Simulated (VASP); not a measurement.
# Al3Ag (Pm-3m) in VASP: single point with r2SCAN

Aim: the single point of Al3Ag with r2SCAN.

Everything below comes from runs of VASP 6.6.1. Logs are shortened: lines on timing, memory, paths and dates and some standing lists are left out, and cuts for length are marked.

**1. The cell of the first run**

It takes space group Pm-3m (No. 221, cubic). Conventional cell: a = 4.082 Å, b = 4.082 Å, c = 4.082 Å, α = 90.00°, β = 90.00°, γ = 90.00°. Al (site symmetry 4/mmm) has 8 Al at 2.89 Å and 4 Ag at 2.89 Å within 3.8 Å. Ag (site symmetry m-3m) has 12 Al at 2.89 Å within 3.8 Å.

**2. Single point, r2SCAN**

POSCAR reads:

```
Al3Ag
1.0
    4.0815130000      0.0000000000      0.0000000000
    0.0000000000      4.0815130000      0.0000000000
    0.0000000000      0.0000000000      4.0815130000
Al Ag
3 1
Direct
    0.0000000000      0.5000000000      0.5000000000
    0.5000000000      0.0000000000      0.5000000000
    0.5000000000      0.5000000000      0.0000000000
    0.0000000000      0.0000000000      0.0000000000
```

INCAR.step1 reads:

```
SYSTEM = Al3Ag
ALGO = Normal ; EDIFF = 1E-5
ENCUT = 550 ; GGA = PE
GGA_COMPAT = .FALSE. ; ISMEAR = 1
LASPH = .TRUE. ; LCHARG = .FALSE.
LREAL = .FALSE. ; LWAVE = .TRUE.
NBANDS = 18 ; NELM = 120
PREC = Accurate ; SIGMA = 0.05
```

INCAR.step2 reads:

```
SYSTEM = Al3Ag
ALGO = Normal ; EDIFF = 1E-6
ENCUT = 550 ; GGA_COMPAT = .FALSE.
ISIF = 2 ; ISMEAR = 1
ISTART = 1 ; LASPH = .TRUE.
LCHARG = .FALSE. ; LMIXTAU = .TRUE.
LREAL = .FALSE. ; LWAVE = .FALSE.
METAGGA = R2SCAN ; NBANDS = 18
NELM = 120 ; PREC = Accurate
SIGMA = 0.05
```

KPOINTS reads:

```
k-points
0
G
  5 5 5
  0 0 0
```

Potentials or basis: VASP PAW PBE potentials, release 64 (Al, Ag).

Run with:

```sh
$ cat potpaw_PBE.64/Al/POTCAR potpaw_PBE.64/Ag/POTCAR > POTCAR
$ cp INCAR.step1 INCAR
$ mpirun -np 1 vasp_std > vasp.out
$ cp INCAR.step2 INCAR
$ mpirun -np 1 vasp_std > vasp.out
```

OUTCAR:

```text
SYSTEM = Al3Ag
   EDIFF = 1E-6
   ENCUT = 550
   ISIF = 2
   ISMEAR = 1
   ISTART = 1
   LASPH = .TRUE.
   LREAL = .FALSE.
   METAGGA = R2SCAN
   NELM = 120
   PREC = Accurate

 ion  position               nearest neighbor table
   1  0.000  0.500  0.500-   2 2.89   3 2.89   4 2.89   3 2.89   4 2.89   2 2.89   4 2.89   4 2.89
                             2 2.89   3 2.89   3 2.89   2 2.89
   2  0.500  0.000  0.500-   1 2.89   3 2.89   4 2.89   3 2.89   4 2.89   1 2.89   3 2.89   3 2.89
                             1 2.89   4 2.89   4 2.89   1 2.89
   3  0.500  0.500  0.000-   1 2.89   2 2.89   4 2.89   1 2.89   2 2.89   2 2.89   4 2.89   2 2.89
                             1 2.89   4 2.89   1 2.89   4 2.89
   4  0.000  0.000  0.000-   1 2.89   2 2.89   3 2.89   1 2.89   2 2.89   1 2.89   3 2.89   1 2.89
                             2 2.89   3 2.89   2 2.89   3 2.89

  LATTYP: Found a simple cubic cell.
 ALAT       =     4.0815130000

  Lattice vectors:

 A1 = (   4.0815130000,   0.0000000000,   0.0000000000)
 A2 = (   0.0000000000,   4.0815130000,   0.0000000000)
 A3 = (   0.0000000000,   0.0000000000,   4.0815130000)

Analysis of symmetry for initial positions (statically):
=====================================================================
 Subroutine PRICEL returns:
 Original cell was already a primitive cell.

 Routine SETGRP: Setting up the symmetry group for a
 simple cubic supercell.

 Subroutine GETGRP returns: Found 48 space group operations
 (whereof 48 operations were pure point group operations)
 out of a pool of 48 trial point group operations.

The static configuration has the point symmetry O_h .

Analysis of symmetry for dynamics (positions and initial velocities):
=====================================================================
 Subroutine PRICEL returns:
 Original cell was already a primitive cell.

 Routine SETGRP: Setting up the symmetry group for a
 simple cubic supercell.

 Subroutine GETGRP returns: Found 48 space group operations
 (whereof 48 operations were pure point group operations)
 out of a pool of 48 trial point group operations.

The dynamic configuration has the point symmetry O_h .

 Subroutine INISYM returns: Found 48 space group operations
 (whereof 48 operations are pure point group operations),
 and found     1 'primitive' translations

----------------------------------------------------------------------------------------

                                     Primitive cell

  volume of cell :      67.9929

  direct lattice vectors                    reciprocal lattice vectors
     4.081513000  0.000000000  0.000000000     0.245007182  0.000000000  0.000000000
     0.000000000  4.081513000  0.000000000     0.000000000  0.245007182  0.000000000
     0.000000000  0.000000000  4.081513000     0.000000000  0.000000000  0.245007182

  length of vectors
     4.081513000  4.081513000  4.081513000     0.245007182  0.245007182  0.245007182

  position of ions in fractional coordinates (direct lattice)
     0.000000000  0.500000000  0.500000000
     0.500000000  0.000000000  0.500000000
     0.500000000  0.500000000  0.000000000
     0.000000000  0.000000000  0.000000000

  ion indices of the primitive-cell ions
   primitive index   ion index
                 1           1
                 2           2
                 3           3
                 4           4

----------------------------------------------------------------------------------------

 KPOINTS: k-points

Automatic generation of k-mesh.
 Grid dimensions read from file:
 generate k-points for:    5    5    5

 Generating k-lattice:

  Cartesian coordinates                     Fractional coordinates (reciprocal lattice)
     0.049001436  0.000000000  0.000000000     0.200000000  0.000000000  0.000000000
     0.000000000  0.049001436  0.000000000     0.000000000  0.200000000  0.000000000
     0.000000000  0.000000000  0.049001436     0.000000000  0.000000000  0.200000000

  Length of vectors
     0.049001436  0.049001436  0.049001436

  Shift w.r.t. Gamma in fractional coordinates (k-lattice)
     0.000000000  0.000000000  0.000000000

 Subroutine IBZKPT returns following result:
 ===========================================

 Found     10 irreducible k-points:

 Following reciprocal coordinates:
            Coordinates               Weight
  0.000000  0.000000  0.000000      1.000000
  0.200000  0.000000  0.000000      6.000000
  0.400000  0.000000  0.000000      6.000000
  0.200000  0.200000  0.000000     12.000000
  0.400000  0.200000  0.000000     24.000000
  0.400000  0.400000  0.000000     12.000000
  0.200000  0.200000  0.200000      8.000000
  0.400000  0.200000  0.200000     24.000000
  0.400000  0.400000  0.200000     24.000000
  0.400000  0.400000  0.400000      8.000000
   k-points           NKPTS =     10   k-points in BZ     NKDIM =     10   number of bands    NBANDS=     18
   number of dos      NEDOS =    301   number of ions     NIONS =      4
   total plane-waves  NPLWV =  32768
   dimension x,y,z NGX =    32 NGY =   32 NGZ =   32
   dimension x,y,z NGXF=    64 NGYF=   64 NGZF=   64
   ions per type =               3   1
   NGX,Y,Z   is equivalent  to a cutoff of  13.03, 13.03, 13.03 a.u.
   NGXF,Y,Z  is equivalent  to a cutoff of  26.07, 26.07, 26.07 a.u.
 SYSTEM =  Al3Ag
   PREC   = accura    normal or accurate (medium, high low for compatibility)
   ISTART =      1    job   : 0-new  1-cont  2-samecut
   ICHARG =      0    charge: 1-file 2-atom 10-const
   ISPIN  =      1    spin polarized calculation?
   LNONCOLLINEAR =      F non collinear calculations
   LSORBIT =      F    spin-orbit coupling
   LASPH  =      T    aspherical Exc in radial PAW
   ENCUT  =  550.0 eV  40.42 Ry    6.36 a.u.   7.80  7.80  7.80*2*pi/ulx,y,z
   NELM   =    120;   NELMIN=  2; NELMDL=  0     # of ELM steps
   EDIFF  = 0.1E-05   stopping-criterion for ELM
   LREAL  =      F    real-space projection
   EDIFFG = 0.1E-04   stopping-criterion for IOM
   NSW    =      0    number of steps for IOM
   IBRION =     -1    ionic relax: 0-MD 1-quasi-New 2-CG
   NFREE  =      0    steps in history (QN), initial steepest desc. (CG)
   ISIF   =      2    stress and relaxation
   ISYM   =      2    0-nonsym 1-usesym 2-fastsym
   POTIM  = 0.5000    time-step for ionic-motion
   TEBEG  =    0.0;   TEEND  =   0.0 temperature during run
   PSTRESS=    0.0 pullay stress
   NELECT =      20.0000    total number of electrons
   NUPDOWN=      -1.0000    fix difference up-down
   EMIN   =  10.00;   EMAX   =-10.00  energy-range for DOS
   EFERMI =   0.00;   METHOD = LEGACY
   ISMEAR =     1;   SIGMA  =   0.05  broadening in eV -4-tet -1-fermi 0-gaus
   EFERMI_NEDOS =   21; number of points for ismear=-14 and -15
   IALGO  =     38    algorithm
   IMIX   =      4    mixing-type and parameters
     AMIX     =   0.40;   BMIX     =  1.00
     AMIX_MAG =   1.60;   BMIX_MAG =  1.00
  volume/ion in A,a.u.               =      17.00       114.71
  Fermi-wavevector in a.u.,A,eV,Ry     =   1.088755  2.057449 16.128186  1.185388
  Thomas-Fermi vector in A             =   2.224944
   LORBIT       =      0    0 simple, 1 ext, 2 COOP (PROOUT), +10 PAW based schemes
   METAGGA = R2SCAN    functional components
   LHFCALC =     F    Hartree Fock is set to
   AEXX    =    0.0000 exact exchange contribution
   IVDW    =     0    specifies the selected vdW correction
   LEPSILON=     F    determine dielectric tensor
   LRPA    =     F    only Hartree local field effects (RPA)
 non-spin polarized calculation
 Methfessel and Paxton  Order N= 1 SIGMA  =   0.05
  energy-cutoff  :      550.00
  volume of cell :       67.99
 maximum number of plane-waves:      2004
 NGX is ok and might be reduce to    32
   NGX = 15   NGY = 15   NGZ = 15

 number of electron      19.9999994 magnetization

 Free energy of the ion-electron system (eV)
  ---------------------------------------------------
  ext. energy  EPLUGINS =         0.00000000
  ---------------------------------------------------
  free energy    TOTEN  =       -41.20397698 eV

  energy without entropy =      -41.20307428  energy(sigma->0) =      -41.20367608

 E-fermi :   8.2334     XC(G=0): -11.4137

 val. band max:        8.0234653178   @ k =   0.0000   0.0000   0.0000
 cond. band min:       8.2334440491   @ k =   0.4000   0.4000   0.4000
 fundamental gap:      0.2099787313
 Fermi energy:         8.2334440491

 k-point     1 :       0.0000    0.0000    0.0000
  band No.  band energies     occupation
      1      -3.0062      2.00000
      2       1.7812      2.00000
      3       1.7812      2.00000
      4       2.4878      2.00000
      5       2.4878      2.00000
      6       2.4878      2.00000
[... 10 lines left out ...]
     17      15.4764      0.00000
     18      15.4764      0.00000

 k-point     2 :       0.2000    0.0000    0.0000
  band No.  band energies     occupation
      1      -2.6216      2.00000
      2       1.6265      2.00000
      3       1.8419      2.00000
      4       2.3348      2.00000
      5       2.3348      2.00000
      6       2.5006      2.00000
[... 10 lines left out ...]
     17      15.1430      0.00000
     18      15.1430      0.00000

 k-point     3 :       0.4000    0.0000    0.0000
  band No.  band energies     occupation
      1      -1.5044      2.00000
      2       0.2645      2.00000
      3       1.9436      2.00000
      4       2.1301      2.00000
      5       2.1301      2.00000
      6       2.5217      2.00000
[... 10 lines left out ...]
     17      15.7635      0.00000
     18      16.3228      0.00000

 k-point     4 :       0.2000    0.2000    0.0000
  band No.  band energies     occupation
      1      -2.2442      2.00000
      2       1.7103      2.00000
      3       1.7469      2.00000
      4       2.1719      2.00000
      5       2.3289      2.00000
      6       2.3953      2.00000
[... 81 lines left out ...]
      4       2.1204      2.00000
      5       2.2413      2.00000
      6       2.3413      2.00000
[... 10 lines left out ...]
     17      15.4063      0.00000
     18      16.2725      0.00000

 k-point     9 :       0.4000    0.4000    0.2000
  band No.  band energies     occupation
      1       0.0100      2.00000
      2       1.2759      2.00000
      3       1.4951      2.00000
      4       2.0036      2.00000
      5       2.4508      2.00000
      6       2.4785      2.00000
[... 10 lines left out ...]
     17      16.3521      0.00000
     18      17.4889      0.00000

 k-point    10 :       0.4000    0.4000    0.4000
  band No.  band energies     occupation
      1       0.6802      2.00000
      2       1.3082      2.00000
      3       1.3082      2.00000
      4       2.5946      2.00000
      5       2.5946      2.00000
      6       2.7908      2.00000
[... 10 lines left out ...]
     17      18.8369      0.00000
     18      19.2803      0.00000

------------------------ aborting loop because EDIFF is reached ----------------------------------------

  FORCE on cell =-STRESS in cart. coord.  units (eV):
  Direction    XX          YY          ZZ          XY          YZ          ZX
  --------------------------------------------------------------------------------------
  -------------------------------------------------------------------------------------
  Total       -1.5249794     -1.5249794     -1.5249794      0.0000000     -0.0000000      0.0000000
  in kB      -35.9344501    -35.9344501    -35.9344501      0.0000000     -0.0000000      0.0000000
  external PRESSURE =     -35.9344501 kB  Pullay stress =       0.0000000 kB

 VOLUME and BASIS-vectors are now :
 -----------------------------------------------------------------------------
  energy-cutoff  :      550.00
  volume of cell :       67.99
      direct lattice vectors                 reciprocal lattice vectors
     4.081513000  0.000000000  0.000000000     0.245007182  0.000000000  0.000000000
     0.000000000  4.081513000  0.000000000     0.000000000  0.245007182  0.000000000
     0.000000000  0.000000000  4.081513000     0.000000000  0.000000000  0.245007182

 POSITION                                       TOTAL-FORCE (eV/Angst)
 -----------------------------------------------------------------------------------
      0.00000      2.04076      2.04076         0.000000      0.000000      0.000000
      2.04076      0.00000      2.04076         0.000000      0.000000      0.000000
      2.04076      2.04076      0.00000         0.000000      0.000000      0.000000
      0.00000      0.00000      0.00000         0.000000      0.000000      0.000000
 -----------------------------------------------------------------------------------
    total drift:                                0.000000      0.000000      0.000000

  FREE ENERGIE OF THE ION-ELECTRON SYSTEM (eV)
  ---------------------------------------------------
  free  energy   TOTEN  =       -41.2039769805 eV

  energy  without entropy=      -41.2030742773  energy(sigma->0) =      -41.20367608
```

Wall time 1.7 min (1 thread of Intel Xeon 8259CL, shared host); peak memory 0.19 GiB.

What came out:

```
Free energy            : -41.2040 eV
Pressure               : -3.6 GPa
Band gap on the k mesh : zero (bands 10 and 11 overlap by 3.35 eV)
```

Caveat: the cell stands under tension; the PAW data sets were made with another functional, which shifts forces and pressure a little.

The gap in the log of VASP goes by the Fermi energy; the results here count the filled bands.